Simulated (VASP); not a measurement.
# GaN (P1) in VASP: further runs

The runs below take GaN through single point, with PBEsol.

All numbers are computed with VASP 6.6.1; they aren't measurements. Logs are shortened: lines on timing, memory, paths and dates and some standing lists are left out, and cuts for length are marked.

### Step 1. The cell of the first run

The typed cell holds 16 atoms: a = 6.458 Å, b = 6.458 Å, c = 6.458 Å, α = 60.00°, β = 60.00°, γ = 60.00°.

### Step 2. Single point, PBEsol (dynamics (nvt langevin) at 1200 K, volume x 1.04, from the last frame before)

Contents of INCAR:

```
SYSTEM = GaN
PREC = Accurate
ENCUT = 520
EDIFF = 1E-6
ISMEAR = -1
SIGMA = 0.1034
LREAL = Auto
LASPH = .True.
NELM = 100
ALGO = Normal
ISIF = 2
LWAVE = .False.
LCHARG = .False.
GGA = PS
NBANDS = 86
```

Contents of KPOINTS:

```
Automatic mesh
0
Gamma
  2 2 2
  0.5 0.5 0.5
```

Contents of POSCAR:

```
GaN
1.0
   -4.5663106640      0.0000000000      4.5663106640
   -4.5663106640     -4.5663106640      0.0000000000
    0.0000000000     -4.5663106640      4.5663106640
Ga N
8 8
Direct
    0.0030737068      0.5113842819     -0.0173714637
   -0.0119857154     -0.0172814567     -0.0091746933
    0.0379671934      0.5033004036      0.4577710878
   -0.0243202901      0.0148691154      0.4870829349
    0.5190015911      0.4922342489     -0.0011292486
    0.4567345837      0.0360886528      0.0129504986
    0.5140545996      0.5256179828      0.5021964489
    0.4789111300     -0.0025554547      0.5157807196
    0.4272066978      0.3490282675      0.3785214426
    0.3453418122      0.9020426561      0.3608037475
    0.3790748434      0.3997352862      0.8724363700
    0.3456609977      0.8896314331      0.8982793335
    0.8846146916      0.3839459531      0.3401994771
    0.8712542341      0.8619423402      0.3800009740
    0.9262299066      0.3753398807      0.8273559944
    0.8503097546      0.9130770565      0.8513666253
```

Potentials or basis: VASP PAW PBE potentials, release 64 (Ga_d, N).

Command:

```bash
$ cat potpaw_PBE.64/Ga_d/POTCAR potpaw_PBE.64/N/POTCAR > POTCAR
$ mpirun -np 1 vasp_std > vasp.out
```

OUTCAR:

```text
SYSTEM = GaN
   PREC = Accurate
   ENCUT = 520
   EDIFF = 1E-6
   ISMEAR = -1
   LREAL = Auto
   LASPH = .True.
   NELM = 100
   ISIF = 2
   GGA = PS

 ion  position               nearest neighbor table
   1  0.003  0.511  0.983-  13 1.89  15 1.96  11 1.99  16 2.12
   2  0.988  0.983  0.991-  16 1.85  12 1.91  14 2.06  15 2.11
   3  0.038  0.503  0.458-  14 1.91  15 1.95  13 2.06   9 2.07
   4  0.976  0.015  0.487-  16 1.92  14 1.93  10 1.95  13 1.95
   5  0.519  0.492  0.999-  11 1.90   9 2.01  12 2.11  15 2.16
   6  0.457  0.036  0.013-  10 1.84  11 1.93  12 1.97  16 2.08
[... 8 lines left out ...]
  15  0.926  0.375  0.827-   3 1.95   1 1.96   2 2.11   5 2.16
  16  0.850  0.913  0.851-   2 1.85   4 1.92   6 2.08   1 2.12

  LATTYP: Found a face centered cubic cell.
 ALAT       =     9.1326213280

  Lattice vectors:

 A1 = (  -4.5663106640,   0.0000000000,   4.5663106640)
 A2 = (  -4.5663106640,  -4.5663106640,   0.0000000000)
 A3 = (   0.0000000000,  -4.5663106640,   4.5663106640)

Analysis of symmetry for initial positions (statically):
=====================================================================
 Subroutine PRICEL returns:
 Original cell was already a primitive cell.

 Routine SETGRP: Setting up the symmetry group for a
 face centered cubic supercell.

 Subroutine GETGRP returns: Found  1 space group operations
 (whereof  1 operations were pure point group operations)
 out of a pool of 48 trial point group operations.

The static configuration has the point symmetry C_1 .

Analysis of symmetry for dynamics (positions and initial velocities):
=====================================================================
 Subroutine PRICEL returns:
 Original cell was already a primitive cell.

 Routine SETGRP: Setting up the symmetry group for a
 face centered cubic supercell.

 Subroutine GETGRP returns: Found  1 space group operations
 (whereof  1 operations were pure point group operations)
 out of a pool of 48 trial point group operations.

The dynamic configuration has the point symmetry C_1 .

 Subroutine INISYM returns: Found  1 space group operations
 (whereof  1 operations are pure point group operations),
 and found     1 'primitive' translations

----------------------------------------------------------------------------------------

                                     Primitive cell

  volume of cell :     190.4261

  direct lattice vectors                    reciprocal lattice vectors
    -4.566310664  0.000000000  4.566310664    -0.109497587  0.109497587  0.109497587
    -4.566310664 -4.566310664  0.000000000    -0.109497587 -0.109497587 -0.109497587
     0.000000000 -4.566310664  4.566310664     0.109497587 -0.109497587  0.109497587

  length of vectors
     6.457738471  6.457738471  6.457738471     0.189655384  0.189655384  0.189655384

  position of ions in fractional coordinates (direct lattice)
     0.003073707  0.511384282  0.982628536
     0.988014285  0.982718543  0.990825307
     0.037967193  0.503300404  0.457771088
     0.975679710  0.014869115  0.487082935
     0.519001591  0.492234249  0.998870751
     0.456734584  0.036088653  0.012950499
[... 8 lines left out ...]
     0.926229907  0.375339881  0.827355994
     0.850309755  0.913077057  0.851366625

  ion indices of the primitive-cell ions
   primitive index   ion index
                 1           1
                 2           2
                 3           3
                 4           4
                 5           5
                 6           6
[... 8 lines left out ...]
                15          15
                16          16

----------------------------------------------------------------------------------------

 KPOINTS: Automatic mesh

Automatic generation of k-mesh.
 Grid dimensions read from file:
 generate k-points for:    2    2    2

 Generating k-lattice:

  Cartesian coordinates                     Fractional coordinates (reciprocal lattice)
    -0.054748794  0.054748794  0.054748794     0.500000000  0.000000000  0.000000000
    -0.054748794 -0.054748794 -0.054748794     0.000000000  0.500000000  0.000000000
     0.054748794 -0.054748794  0.054748794     0.000000000  0.000000000  0.500000000

  Length of vectors
     0.094827692  0.094827692  0.094827692

  Shift w.r.t. Gamma in fractional coordinates (k-lattice)
     0.500000000  0.500000000  0.500000000

 Subroutine IBZKPT returns following result:
 ===========================================

 Found     16 irreducible k-points:

 Following reciprocal coordinates:
            Coordinates               Weight
  0.250000  0.250000  0.250000      2.000000
  0.250000  0.000000  0.000000      2.000000
  0.000000  0.000000 -0.250000      2.000000
  0.000000  0.250000  0.000000      2.000000
 -0.250000  0.250000  0.250000      2.000000
  0.250000 -0.250000  0.250000      2.000000
[... 8 lines left out ...]
  0.000000  0.250000  0.500000      2.000000
  0.500000  0.250000  0.000000      2.000000
   k-points           NKPTS =     16   k-points in BZ     NKDIM =     16   number of bands    NBANDS=     86
   number of dos      NEDOS =    301   number of ions     NIONS =     16
   total plane-waves  NPLWV = 110592
   dimension x,y,z NGX =    48 NGY =   48 NGZ =   48
   dimension x,y,z NGXF=    96 NGYF=   96 NGZF=   96
   ions per type =               8   8
   NGX,Y,Z   is equivalent  to a cutoff of  12.36, 12.36, 12.36 a.u.
   NGXF,Y,Z  is equivalent  to a cutoff of  24.71, 24.71, 24.71 a.u.
 SYSTEM =  GaN
   PREC   = accura    normal or accurate (medium, high low for compatibility)
   ISTART =      0    job   : 0-new  1-cont  2-samecut
   ICHARG =      2    charge: 1-file 2-atom 10-const
   ISPIN  =      1    spin polarized calculation?
   LNONCOLLINEAR =      F non collinear calculations
   LSORBIT =      F    spin-orbit coupling
   LASPH  =      T    aspherical Exc in radial PAW
   ENCUT  =  520.0 eV  38.22 Ry    6.18 a.u.  12.01 12.01 12.01*2*pi/ulx,y,z
   NELM   =    100;   NELMIN=  2; NELMDL= -5     # of ELM steps
   EDIFF  = 0.1E-05   stopping-criterion for ELM
   LREAL  =      T    real-space projection
   EDIFFG = 0.1E-04   stopping-criterion for IOM
   NSW    =      0    number of steps for IOM
   IBRION =     -1    ionic relax: 0-MD 1-quasi-New 2-CG
   NFREE  =      0    steps in history (QN), initial steepest desc. (CG)
   ISIF   =      2    stress and relaxation
   ISYM   =      2    0-nonsym 1-usesym 2-fastsym
   POTIM  = 0.5000    time-step for ionic-motion
   TEBEG  =    0.0;   TEEND  =   0.0 temperature during run
   PSTRESS=    0.0 pullay stress
   NELECT =     144.0000    total number of electrons
   NUPDOWN=      -1.0000    fix difference up-down
   EMIN   =  10.00;   EMAX   =-10.00  energy-range for DOS
   EFERMI =   0.00;   METHOD = LEGACY
   ISMEAR =    -1;   SIGMA  =   0.10  broadening in eV -4-tet -1-fermi 0-gaus
   EFERMI_NEDOS =   21; number of points for ismear=-14 and -15
   IALGO  =     38    algorithm
   IMIX   =      4    mixing-type and parameters
     AMIX     =   0.40;   BMIX     =  1.00
     AMIX_MAG =   1.60;   BMIX_MAG =  1.00
  volume/ion in A,a.u.               =      11.90        80.32
  Fermi-wavevector in a.u.,A,eV,Ry     =   1.491490  2.818507 30.266718  2.224541
  Thomas-Fermi vector in A             =   2.604138
   LORBIT       =      0    0 simple, 1 ext, 2 COOP (PROOUT), +10 PAW based schemes
   GGA     = PS    functional components
   LHFCALC =     F    Hartree Fock is set to
   AEXX    =    0.0000 exact exchange contribution
   IVDW    =     0    specifies the selected vdW correction
   LEPSILON=     F    determine dielectric tensor
   LRPA    =     F    only Hartree local field effects (RPA)
 non-spin polarized calculation
  energy-cutoff  :      520.00
  volume of cell :      190.43
 maximum number of plane-waves:      5133
   NGX = 25   NGY = 25   NGZ = 25

 number of electron     144.0000006 magnetization

 Free energy of the ion-electron system (eV)
  ---------------------------------------------------
  ext. energy  EPLUGINS =         0.00000000
  ---------------------------------------------------
  free energy    TOTEN  =      -102.71491872 eV

  energy without entropy =     -102.71490106  energy(sigma->0) =     -102.71490989

 E-fermi :   6.0122     XC(G=0): -11.7097

 val. band max:        4.8814491190   @ k =   0.0000   0.0000  -0.2500
 cond. band min:       7.1492008274   @ k =   0.2500   0.2500   0.2500
 fundamental gap:      2.2677517084
 Fermi energy:         6.0122363624

 k-point     1 :       0.2500    0.2500    0.2500
  band No.  band energies     occupation
      1     -10.9394      2.00000
      2     -10.4376      2.00000
      3     -10.2703      2.00000
      4     -10.1342      2.00000
      5     -10.0317      2.00000
      6      -9.8644      2.00000
[... 76 lines left out ...]
     83      11.5759      0.00000
     84      12.1528      0.00000

 k-point     2 :       0.2500    0.0000    0.0000
  band No.  band energies     occupation
      1     -10.9285      2.00000
      2     -10.4406      2.00000
      3     -10.3180      2.00000
      4     -10.1168      2.00000
      5     -10.0039      2.00000
      6      -9.8772      2.00000
[... 1207 lines left out ...]
     83      11.7743      0.00000
     84      11.9599      0.00000

 k-point    16 :       0.5000    0.2500    0.0000
  band No.  band energies     occupation
      1     -10.7089      2.00000
      2     -10.4677      2.00000
      3     -10.3201      2.00000
      4     -10.1102      2.00000
      5      -9.9900      2.00000
      6      -9.8929      2.00000
[... 76 lines left out ...]
     83      11.7948      0.00000
     84      11.8798      0.00000
 [bands above 84 left out]

------------------------ aborting loop because EDIFF is reached ----------------------------------------

  FORCE on cell =-STRESS in cart. coord.  units (eV):
  Direction    XX          YY          ZZ          XY          YZ          ZX
  --------------------------------------------------------------------------------------
  -------------------------------------------------------------------------------------
  Total       -7.3524415     -8.5278976     -7.8843751      0.4741992     -1.6014656      1.0548998
  in kB      -61.8608382    -71.7507090    -66.3363388      3.9897442    -13.4741642      8.8755534
  external PRESSURE =     -66.6492953 kB  Pullay stress =       0.0000000 kB

 VOLUME and BASIS-vectors are now :
 -----------------------------------------------------------------------------
  energy-cutoff  :      520.00
  volume of cell :      190.43
      direct lattice vectors                 reciprocal lattice vectors
    -4.566310664  0.000000000  4.566310664    -0.109497587  0.109497587  0.109497587
    -4.566310664 -4.566310664  0.000000000    -0.109497587 -0.109497587 -0.109497587
     0.000000000 -4.566310664  4.566310664     0.109497587 -0.109497587  0.109497587

 POSITION                                       TOTAL-FORCE (eV/Angst)
 -----------------------------------------------------------------------------------
     -2.34917     -6.82213      4.50102        -0.393914      0.371903     -1.465425
     -8.99898     -9.01181      9.03600        -1.505297     -2.052991      0.461793
     -2.47160     -4.38855      2.26369         0.778374     -0.176210      0.903136
     -4.52315     -2.29207      6.67943         0.054933     -0.016480     -0.006651
     -4.61762     -6.80885      6.93108        -1.527183     -0.650262      0.897005
     -2.25038     -0.22393      2.14473        -0.948888      2.375045     -0.276961
[... 8 lines left out ...]
     -5.94337     -5.49188      8.00742         1.825972     -1.250515     -0.316875
     -8.05217     -8.05700      7.77038         1.750655      0.573404      0.267637
 -----------------------------------------------------------------------------------
    total drift:                                0.003678      0.001960     -0.002858

  FREE ENERGIE OF THE ION-ELECTRON SYSTEM (eV)
  ---------------------------------------------------
  free  energy   TOTEN  =      -102.7149187195 eV

  energy  without entropy=     -102.7149010571  energy(sigma->0) =     -102.71490989
```

Run time: 7.1 min. Hardware: 1 thread of Intel Xeon 6975P-C (Granite Rapids), shared host; peak memory 0.4 GiB.

Results:

- Free energy: -102.7149 eV
- Pressure: -6.7 GPa
- Largest force: 2.684 eV/Å
- Band gap on the k mesh: 2.27 eV, indirect (least direct gap 2.27 eV)

Forces on the atoms (eV/Å):
```
Ga  -0.394  0.372 -1.465
Ga  -1.505 -2.053  0.462
Ga   0.778 -0.176  0.903
Ga   0.055 -0.016 -0.007
Ga  -1.527 -0.650  0.897
Ga  -0.949  2.375 -0.277
Ga   0.677  1.297 -0.962
Ga  -0.260  0.294  0.891
N   -0.455 -0.887 -2.135
N    0.518 -0.798  2.510
N    0.113  0.132 -0.662
N   -0.253  1.992  0.545
N   -0.266 -1.446  0.816
N   -0.108  0.241 -1.466
N    1.826 -1.251 -0.317
N    1.751  0.573  0.268
```

Stress tensor (GPa, compression positive):
```
-6.19  0.40  0.89
 0.40 -7.18 -1.35
 0.89 -1.35 -6.63
```

Caveat: the k points lie up to 0.60 Å⁻¹ apart; the PAW data sets were made with another functional, which shifts forces and pressure a little. A k mesh can miss the band edges.

### Step 3. Single point, PBEsol (dynamics (nvt langevin) at 1200 K, volume x 1.04, from the last frame before)

Contents of INCAR:

```
  ALGO = Normal
  EDIFF = 1E-6
  ENCUT = 520
  GGA = PS
  ISIF = 2
  ISMEAR = -1
  LASPH = T
  LCHARG = F
  LREAL = Auto
  LWAVE = F
  NBANDS = 86
  NELM = 60
  PREC = Accurate
  SIGMA = 0.1034
```

KPOINTS is that of step 2.

Contents of POSCAR:

```
GaN
1.0
   -4.5663106640      0.0000000000      4.5663106640
   -4.5663106640     -4.5663106640      0.0000000000
    0.0000000000     -4.5663106640      4.5663106640
Ga N
8 8
Direct
   -0.0419490731      0.4999531718      0.0094639860
   -0.0286602270      0.0146068686     -0.0075696777
   -0.0317561617      0.4967475205      0.4797699196
   -0.0823259799      0.0189343228      0.5095325682
    0.4503768253      0.5274162617      0.0026801724
    0.4462123035      0.0082526142      0.0228887186
    0.4510547248      0.5150830009      0.4842070903
    0.4823377475      0.0062069802      0.4705317176
    0.3377860407      0.3766699479      0.3647898977
    0.3040172039      0.8781196233      0.3924426374
    0.3228274659      0.3952463231      0.8774570534
    0.3594857251      0.8748527628      0.8738131927
    0.8087590337      0.4111369414      0.3671736602
    0.8574157100      0.8428177107      0.3878766975
    0.8508825364      0.3488921620      0.8955198848
    0.8052013476      0.8932001785      0.8724379030
```

Potentials or basis: VASP PAW PBE potentials, release 64 (Ga_d, N).

Command:

```bash
$ cat potpaw_PBE.64/Ga_d/POTCAR potpaw_PBE.64/N/POTCAR > POTCAR
$ mpirun -np 1 vasp_std > vasp.out
```

Wall time 6.3 min (1 thread of Intel Xeon 6975P-C (Granite Rapids), shared host); peak memory 0.4 GiB.

It converged, with:

```yaml
Free_energy: -102.7466 eV
Pressure: -5.0 GPa
Largest_force: 3.826 eV/Å
Band_gap_on_the_k_mesh: 2.33 eV
```

Forces on the atoms (eV/Å):
```
Ga  -1.009  0.477 -1.550
Ga   2.012  2.367  1.287
Ga   1.210 -0.707  1.929
Ga  -0.799  0.253  1.242
Ga   0.406  2.552  0.382
Ga  -0.521 -0.061 -1.044
Ga   1.214 -1.611  0.506
Ga   1.698 -0.543  0.555
N    0.291 -0.043  0.541
N   -1.332 -0.558 -0.053
N   -0.216  0.480  0.505
N   -0.274 -0.695 -2.027
N    0.993  1.104  1.303
N   -1.208 -1.127 -2.705
N   -1.783 -1.784 -2.877
N   -0.682 -0.105  2.005
```

Stress tensor (GPa, compression positive):
```
-4.59  2.02  1.22
 2.02 -4.49  1.64
 1.22  1.64 -5.85
```

Levels at points of the mesh, in eV from the valence-band top:
```tsv
k point	band 70	band 71	band 72	band 73	band 74	band 75
(0.25, 0.25, 0.25)	-0.80	-0.22	-0.13	2.34	3.47	3.62
```

Caveat: the k points lie up to 0.60 Å⁻¹ apart; the PAW data sets were made with another functional, which shifts forces and pressure a little. A k mesh can miss the band edges.

### Step 4. Single point, PBEsol (dynamics (nvt langevin) at 1200 K, volume x 1.04, from the last frame before)

Contents of INCAR:

```
PREC = Accurate
ENCUT = 520
EDIFF = 1E-6
ISMEAR = -1
SIGMA = 0.1034
LREAL = Auto
LASPH = True
NELM = 80
ALGO = Normal
ISIF = 2
LWAVE = False
LCHARG = False
GGA = PS
NBANDS = 86
```

KPOINTS is that of step 3.

Contents of POSCAR:

```
GaN
1.0
   -4.5663106640      0.0000000000      4.5663106640
   -4.5663106640     -4.5663106640      0.0000000000
    0.0000000000     -4.5663106640      4.5663106640
Ga N
8 8
Direct
   -0.0698412840      0.5411449596      0.0155204070
   -0.0740799356      0.0277567624      0.0506947549
   -0.0605668384      0.4938260153      0.5211704098
   -0.0811904899     -0.0121531372      0.5522210786
    0.4467627479      0.5110910474      0.0032541588
    0.4054423004      0.0461800599      0.0039917345
    0.4325993445      0.5059684218      0.5093302167
    0.4168605993      0.0257085005      0.4982438050
    0.2940043065      0.3951316791      0.3754589046
    0.2982712085      0.8851986423      0.4044236444
    0.2737803211      0.4396352215      0.8688802169
    0.2781381061      0.9173037728      0.8930881624
    0.8109547888      0.3892099401      0.3684627753
    0.7602068180      0.8623947843      0.4535807247
    0.8413463916      0.3828167045      0.8842952872
    0.7984193955      0.9082393436      0.9097576371
```

Command:

```bash
$ cat potpaw_PBE.64/Ga_d/POTCAR potpaw_PBE.64/N/POTCAR > POTCAR
$ mpirun -np 1 vasp_std > vasp.out
```

Wall time 6.4 min (1 thread of Intel Xeon 6975P-C (Granite Rapids), shared host); peak memory 0.4 GiB.

Results (log left out):

* Free energy: -102.4779 eV
* Pressure: -5.8 GPa
* Largest force: 3.773 eV/Å
* Band gap on the k mesh: 2.44 eV, indirect (least direct gap 2.46 eV)

Forces on the atoms (eV/Å):
```
Ga   1.153 -0.430 -1.254
Ga   1.661  0.633 -0.317
Ga   0.665 -0.405 -1.451
Ga  -1.269  0.249 -1.032
Ga  -0.786 -0.732 -0.937
Ga   0.224 -0.109  1.189
Ga  -1.037  0.021 -0.665
Ga   1.071 -1.370  0.753
N   -1.190  0.488  0.984
N    0.406  0.997 -1.808
N   -0.840  1.872  3.166
N   -0.390  1.362  1.473
N    1.557 -1.187  1.466
N   -2.978  1.242  0.549
N    1.142 -1.733 -1.382
N    0.611 -0.899 -0.734
```

Stress tensor (GPa, compression positive):
```
-5.84 -1.93 -0.64
-1.93 -5.57  1.17
-0.64  1.17 -5.91
```

Levels at points of the mesh, in eV from the valence-band top:
| k point | band 68 | band 69 | band 70 | band 71 | band 72 | band 73 | band 74 | band 75 | band 76 | band 77 |
| --- | --- | --- | --- | --- | --- | --- | --- | --- | --- | --- |
| (0.25, 0.25, 0.25) | -1.06 | -0.78 | -0.52 | -0.15 | -0.02 | 2.44 | 3.45 | 3.68 | 3.96 | 4.20 |

Caveat: the k points lie up to 0.60 Å⁻¹ apart; the PAW data sets were made with another functional, which shifts forces and pressure a little. A k mesh can miss the band edges.
